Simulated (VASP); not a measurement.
# Re (P6_3/mmc) in VASP: single point with PBE

Aim: the single point of Re with PBE.

Everything below comes from runs of VASP 6.6.1. Logs are shortened: lines on timing, memory, paths and dates and some standing lists are left out, and cuts for length are marked.

## 1. The cell of the first run

Symmetry: P6_3/mmc, No. 194, hexagonal system. Conventional cell: a = 2.761 Å, b = 2.761 Å, c = 4.458 Å, α = 90.00°, β = 90.00°, γ = 120.00°. Re (site symmetry -6m2) has 12 Re at 2.74 to 2.76 Å within 3.6 Å.

## 2. Single point, PBE, non-collinear spin, zero start, spin-orbit coupling

File INCAR:

```
SYSTEM = Re
PREC = Accurate ; ENCUT = 520
EDIFF = 1E-7 ; ISMEAR = -1
SIGMA = 0.05 ; LREAL = .False.
LASPH = .True. ; NELM = 150
ALGO = Normal ; ISIF = 2
LWAVE = .False. ; LCHARG = .False.
MAGMOM = 0 0 0 0 0 0 ; LORBIT = 11
LSORBIT = .True. ; GGA_COMPAT = .False.
LORBMOM = .True. ; LMAXMIX = 4
GGA = PE ; NBANDS = 26
```

File KPOINTS:

```
regular mesh
0
Gamma
  9 9 5
  0 0 0
```

File POSCAR:

```
Re
1.0
    2.7608000000      0.0000000000      0.0000000000
   -1.3804000000      2.3909229348      0.0000000000
    0.0000000000      0.0000000000      4.4582000000
Re
2
Direct
    0.3333333333      0.6666666667      0.2500000000
    0.6666666667      0.3333333333      0.7500000000
```

Potentials or basis: VASP PAW PBE potentials, release 64 (Re).

On the command line:

```console
$ cat potpaw_PBE.64/Re/POTCAR > POTCAR
$ mpirun -np 1 vasp_ncl > vasp.out
```

OUTCAR:

```text
SYSTEM = Re
   PREC = Accurate
   ENCUT = 520
   EDIFF = 1E-7
   ISMEAR = -1
   LREAL = .False.
   LASPH = .True.
   NELM = 150
   ISIF = 2
   LORBIT = 11
   LSORBIT = .True.
   GGA = PE

 ion  position               nearest neighbor table
   1  0.333  0.667  0.250-   2 2.74   2 2.74   2 2.74   2 2.74   2 2.74   2 2.74
   2  0.667  0.333  0.750-   1 2.74   1 2.74   1 2.74   1 2.74   1 2.74   1 2.74

  LATTYP: Found a hexagonal cell.
 ALAT       =     2.7608000000
 C/A-ratio  =     1.6148217908

  Lattice vectors:

 A1 = (   2.7608000000,   0.0000000000,   0.0000000000)
 A2 = (  -1.3804000000,   2.3909229348,   0.0000000000)
 A3 = (   0.0000000000,   0.0000000000,   4.4582000000)

Analysis of symmetry for initial positions (statically):
=====================================================================
 Subroutine PRICEL returns:
 Original cell was already a primitive cell.

 Routine SETGRP: Setting up the symmetry group for a
 hexagonal supercell.

 Subroutine GETGRP returns: Found 24 space group operations
 (whereof 12 operations were pure point group operations)
 out of a pool of 24 trial point group operations.

The static configuration has the point symmetry D_3d.
 The point group associated with its full space group is D_6h.

Analysis of symmetry for dynamics (positions and initial velocities):
=====================================================================
 Subroutine PRICEL returns:
 Original cell was already a primitive cell.

 Routine SETGRP: Setting up the symmetry group for a
 hexagonal supercell.

 Subroutine GETGRP returns: Found 24 space group operations
 (whereof 12 operations were pure point group operations)
 out of a pool of 24 trial point group operations.

The dynamic configuration has the point symmetry D_3d.
 The point group associated with its full space group is D_6h.

Analysis of structural, dynamic, and magnetic symmetry:
=====================================================================
 Subroutine PRICEL returns:
 Original cell was already a primitive cell.

 Routine SETGRP: Setting up the symmetry group for a
 hexagonal supercell.

 Subroutine GETGRP returns: Found 24 space group operations
 (whereof 12 operations were pure point group operations)
 out of a pool of 24 trial point group operations.

The overall configuration has the point symmetry D_3d.
 The point group associated with its full space group is D_6h.

 Subroutine INISYM returns: Found 24 space group operations
 (whereof 12 operations are pure point group operations),
 and found     1 'primitive' translations

----------------------------------------------------------------------------------------

                                     Primitive cell

  volume of cell :      29.4280

  direct lattice vectors                    reciprocal lattice vectors
     2.760800000  0.000000000  0.000000000     0.362213851  0.209124264  0.000000000
    -1.380400000  2.390922935  0.000000000     0.000000000  0.418248529  0.000000000
     0.000000000  0.000000000  4.458200000     0.000000000  0.000000000  0.224305774

  length of vectors
     2.760800000  2.760800000  4.458200000     0.418248529  0.418248529  0.224305774

  position of ions in fractional coordinates (direct lattice)
     0.333333333  0.666666667  0.250000000
     0.666666667  0.333333333  0.750000000

  ion indices of the primitive-cell ions
   primitive index   ion index
                 1           1
                 2           2

----------------------------------------------------------------------------------------

 KPOINTS: regular mesh

Automatic generation of k-mesh.
 Grid dimensions read from file:
 generate k-points for:    9    9    5

 Generating k-lattice:

  Cartesian coordinates                     Fractional coordinates (reciprocal lattice)
[... 93 lines left out ...]
 maximum number of plane-waves:      1628
 NGX is ok and might be reduce to    24
   NGX = 11   NGY = 11   NGZ = 17

 number of electron      14.0000000 magnetization       0.0000000      0.0000000      0.0000000

 number of electron      14.0000000 magnetization      -0.0000000     -0.0000000     -0.0000000

 number of electron      14.0000000 magnetization       0.0000000     -0.0000000      0.0000000

 number of electron      14.0000000 magnetization      -0.0000000     -0.0000000      0.0000000

 Free energy of the ion-electron system (eV)
  ---------------------------------------------------
  ext. energy  EPLUGINS =         0.00000000
  ---------------------------------------------------
  free energy    TOTEN  =       -25.52126630 eV

  energy without entropy =      -25.50361871  energy(sigma->0) =      -25.51244250

 E-fermi :   7.8565     XC(G=0): -13.7290

 val. band max:        7.8296791971   @ k =   0.1111   0.1111   0.0000
 cond. band min:       7.8814900771   @ k =   0.4444  -0.0000   0.4000
 fundamental gap:      0.0518108800
 Fermi energy:         7.8565443883

 k-point     1 :       0.0000    0.0000    0.0000
  band No.  band energies     occupation
      1      -1.9755      1.00000
      2      -1.9755      1.00000
      3       1.2588      1.00000
      4       1.2588      1.00000
      5       5.9485      1.00000
      6       5.9485      1.00000
[... 685 lines left out ...]
     25      17.5905      0.00000
     26      17.5905      0.00000

 [... further k-points ...]
[... 5 lines left out ...]
  --------------------------------------------------------------------------------------
  -------------------------------------------------------------------------------------
  Total        1.2753563      1.2753563      0.9590088      0.0000000      0.0000000      0.0000000
  in kB       69.4355776     69.4355776     52.2123335      0.0000000      0.0000000      0.0000000
  external PRESSURE =      63.6944963 kB  Pullay stress =       0.0000000 kB

 VOLUME and BASIS-vectors are now :
 -----------------------------------------------------------------------------
  energy-cutoff  :      520.00
  volume of cell :       29.43
      direct lattice vectors                 reciprocal lattice vectors
     2.760800000  0.000000000  0.000000000     0.362213851  0.209124264  0.000000000
    -1.380400000  2.390922935  0.000000000     0.000000000  0.418248529  0.000000000
     0.000000000  0.000000000  4.458200000     0.000000000  0.000000000  0.224305774

 POSITION                                       TOTAL-FORCE (eV/Angst)
 -----------------------------------------------------------------------------------
     -0.00000      1.59395      1.11455         0.000000     -0.000000     -0.000000
      1.38040      0.79697      3.34365        -0.000000      0.000000      0.000000
 -----------------------------------------------------------------------------------
    total drift:                                0.000000      0.000000     -0.000000

  FREE ENERGIE OF THE ION-ELECTRON SYSTEM (eV)
  ---------------------------------------------------
  free  energy   TOTEN  =       -25.5212662968 eV

  energy  without entropy=      -25.5036187117  energy(sigma->0) =      -25.51244250

 orbital moment (x)

 # of ion     p       d       tot
 ----------------------------------------
  1         0.000  -0.000  -0.000
  2         0.000  -0.000  -0.000
 ----------------------------------------
            0.000  -0.000  -0.000

 orbital moment (y)

 # of ion     p       d       tot
 ----------------------------------------
  1        -0.000  -0.000  -0.000
  2        -0.000  -0.000  -0.000
 ----------------------------------------
           -0.000  -0.000  -0.000

 orbital moment (z)

 # of ion     p       d       tot
 ----------------------------------------
  1         0.000   0.000   0.000
  2         0.000   0.000   0.000
 ----------------------------------------
            0.000   0.000   0.000

 Spin-Orbit-Coupling matrix elements

 Ion:    1  E_soc:     -0.6808960
 l=   1
     0.0000000    -0.0429341    -0.0422619
    -0.0429341     0.0000000    -0.0429341
    -0.0422619    -0.0429341     0.0000000
 l=   2
     0.0000000    -0.0136953     0.0000000    -0.0136953    -0.0565447
    -0.0136953     0.0000000    -0.0435281    -0.0139358    -0.0136953
     0.0000000    -0.0435281     0.0000000    -0.0435281     0.0000000
    -0.0136953    -0.0139358    -0.0435281     0.0000000    -0.0136953
    -0.0565447    -0.0136953     0.0000000    -0.0136953     0.0000000
 l=   3
     0.0000000     0.0000000     0.0000000     0.0000000     0.0000000     0.0000000     0.0000000
     0.0000000     0.0000000     0.0000000     0.0000000     0.0000000     0.0000000     0.0000000
     0.0000000     0.0000000     0.0000000     0.0000000     0.0000000     0.0000000     0.0000000
     0.0000000     0.0000000     0.0000000     0.0000000     0.0000000     0.0000000     0.0000000
     0.0000000     0.0000000     0.0000000     0.0000000     0.0000000     0.0000000     0.0000000
     0.0000000     0.0000000     0.0000000     0.0000000     0.0000000     0.0000000     0.0000000
     0.0000000     0.0000000     0.0000000     0.0000000     0.0000000     0.0000000     0.0000000

 Ion:    2  E_soc:     -0.6808960
 l=   1
     0.0000000    -0.0429341    -0.0422619
    -0.0429341     0.0000000    -0.0429341
    -0.0422619    -0.0429341     0.0000000
 l=   2
     0.0000000    -0.0136953     0.0000000    -0.0136953    -0.0565447
    -0.0136953     0.0000000    -0.0435281    -0.0139358    -0.0136953
     0.0000000    -0.0435281     0.0000000    -0.0435281     0.0000000
    -0.0136953    -0.0139358    -0.0435281     0.0000000    -0.0136953
    -0.0565447    -0.0136953     0.0000000    -0.0136953     0.0000000
 l=   3
     0.0000000     0.0000000     0.0000000     0.0000000     0.0000000     0.0000000     0.0000000
     0.0000000     0.0000000     0.0000000     0.0000000     0.0000000     0.0000000     0.0000000
     0.0000000     0.0000000     0.0000000     0.0000000     0.0000000     0.0000000     0.0000000
     0.0000000     0.0000000     0.0000000     0.0000000     0.0000000     0.0000000     0.0000000
     0.0000000     0.0000000     0.0000000     0.0000000     0.0000000     0.0000000     0.0000000
     0.0000000     0.0000000     0.0000000     0.0000000     0.0000000     0.0000000     0.0000000
     0.0000000     0.0000000     0.0000000     0.0000000     0.0000000     0.0000000     0.0000000

 total charge

# of ion       s       p       d       tot
------------------------------------------
    1        0.626   0.694   4.818   6.138
    2        0.626   0.694   4.818   6.138
--------------------------------------------------
tot          1.252   1.387   9.636  12.275

 magnetization (x)

# of ion       s       p       d       tot
------------------------------------------
    1        0.000   0.000   0.000   0.000
    2        0.000   0.000   0.000   0.000
--------------------------------------------------
tot          0.000   0.000   0.000   0.000

 magnetization (y)

# of ion       s       p       d       tot
------------------------------------------
    1        0.000  -0.000   0.000   0.000
    2        0.000   0.000   0.000   0.000
--------------------------------------------------
tot          0.000  -0.000   0.000   0.000

 magnetization (z)

# of ion       s       p       d       tot
------------------------------------------
    1        0.000   0.000   0.000   0.000
    2        0.000   0.000   0.000   0.000
--------------------------------------------------
tot          0.000   0.000   0.000   0.000
```

Wall time 38 s (1 thread of Intel Xeon 6975P-C (Granite Rapids), shared host); peak memory 0.25 GiB.

What came out:

```yaml
Free_energy: -25.5213 eV
Pressure: 6.4 GPa
Net_moment: 0.00 μB per cell
Valence_electrons_inside_the_program's_atomic_spheres: Re 6.14
```

Stress tensor (GPa, compression positive):
```
6.94 0.00 0.00
0.00 6.94 0.00
0.00 0.00 5.22
```

Moments on the atoms (μB; x, y, z):
```
Re  0.00 0.00 0.00
Re  0.00 0.00 0.00
```
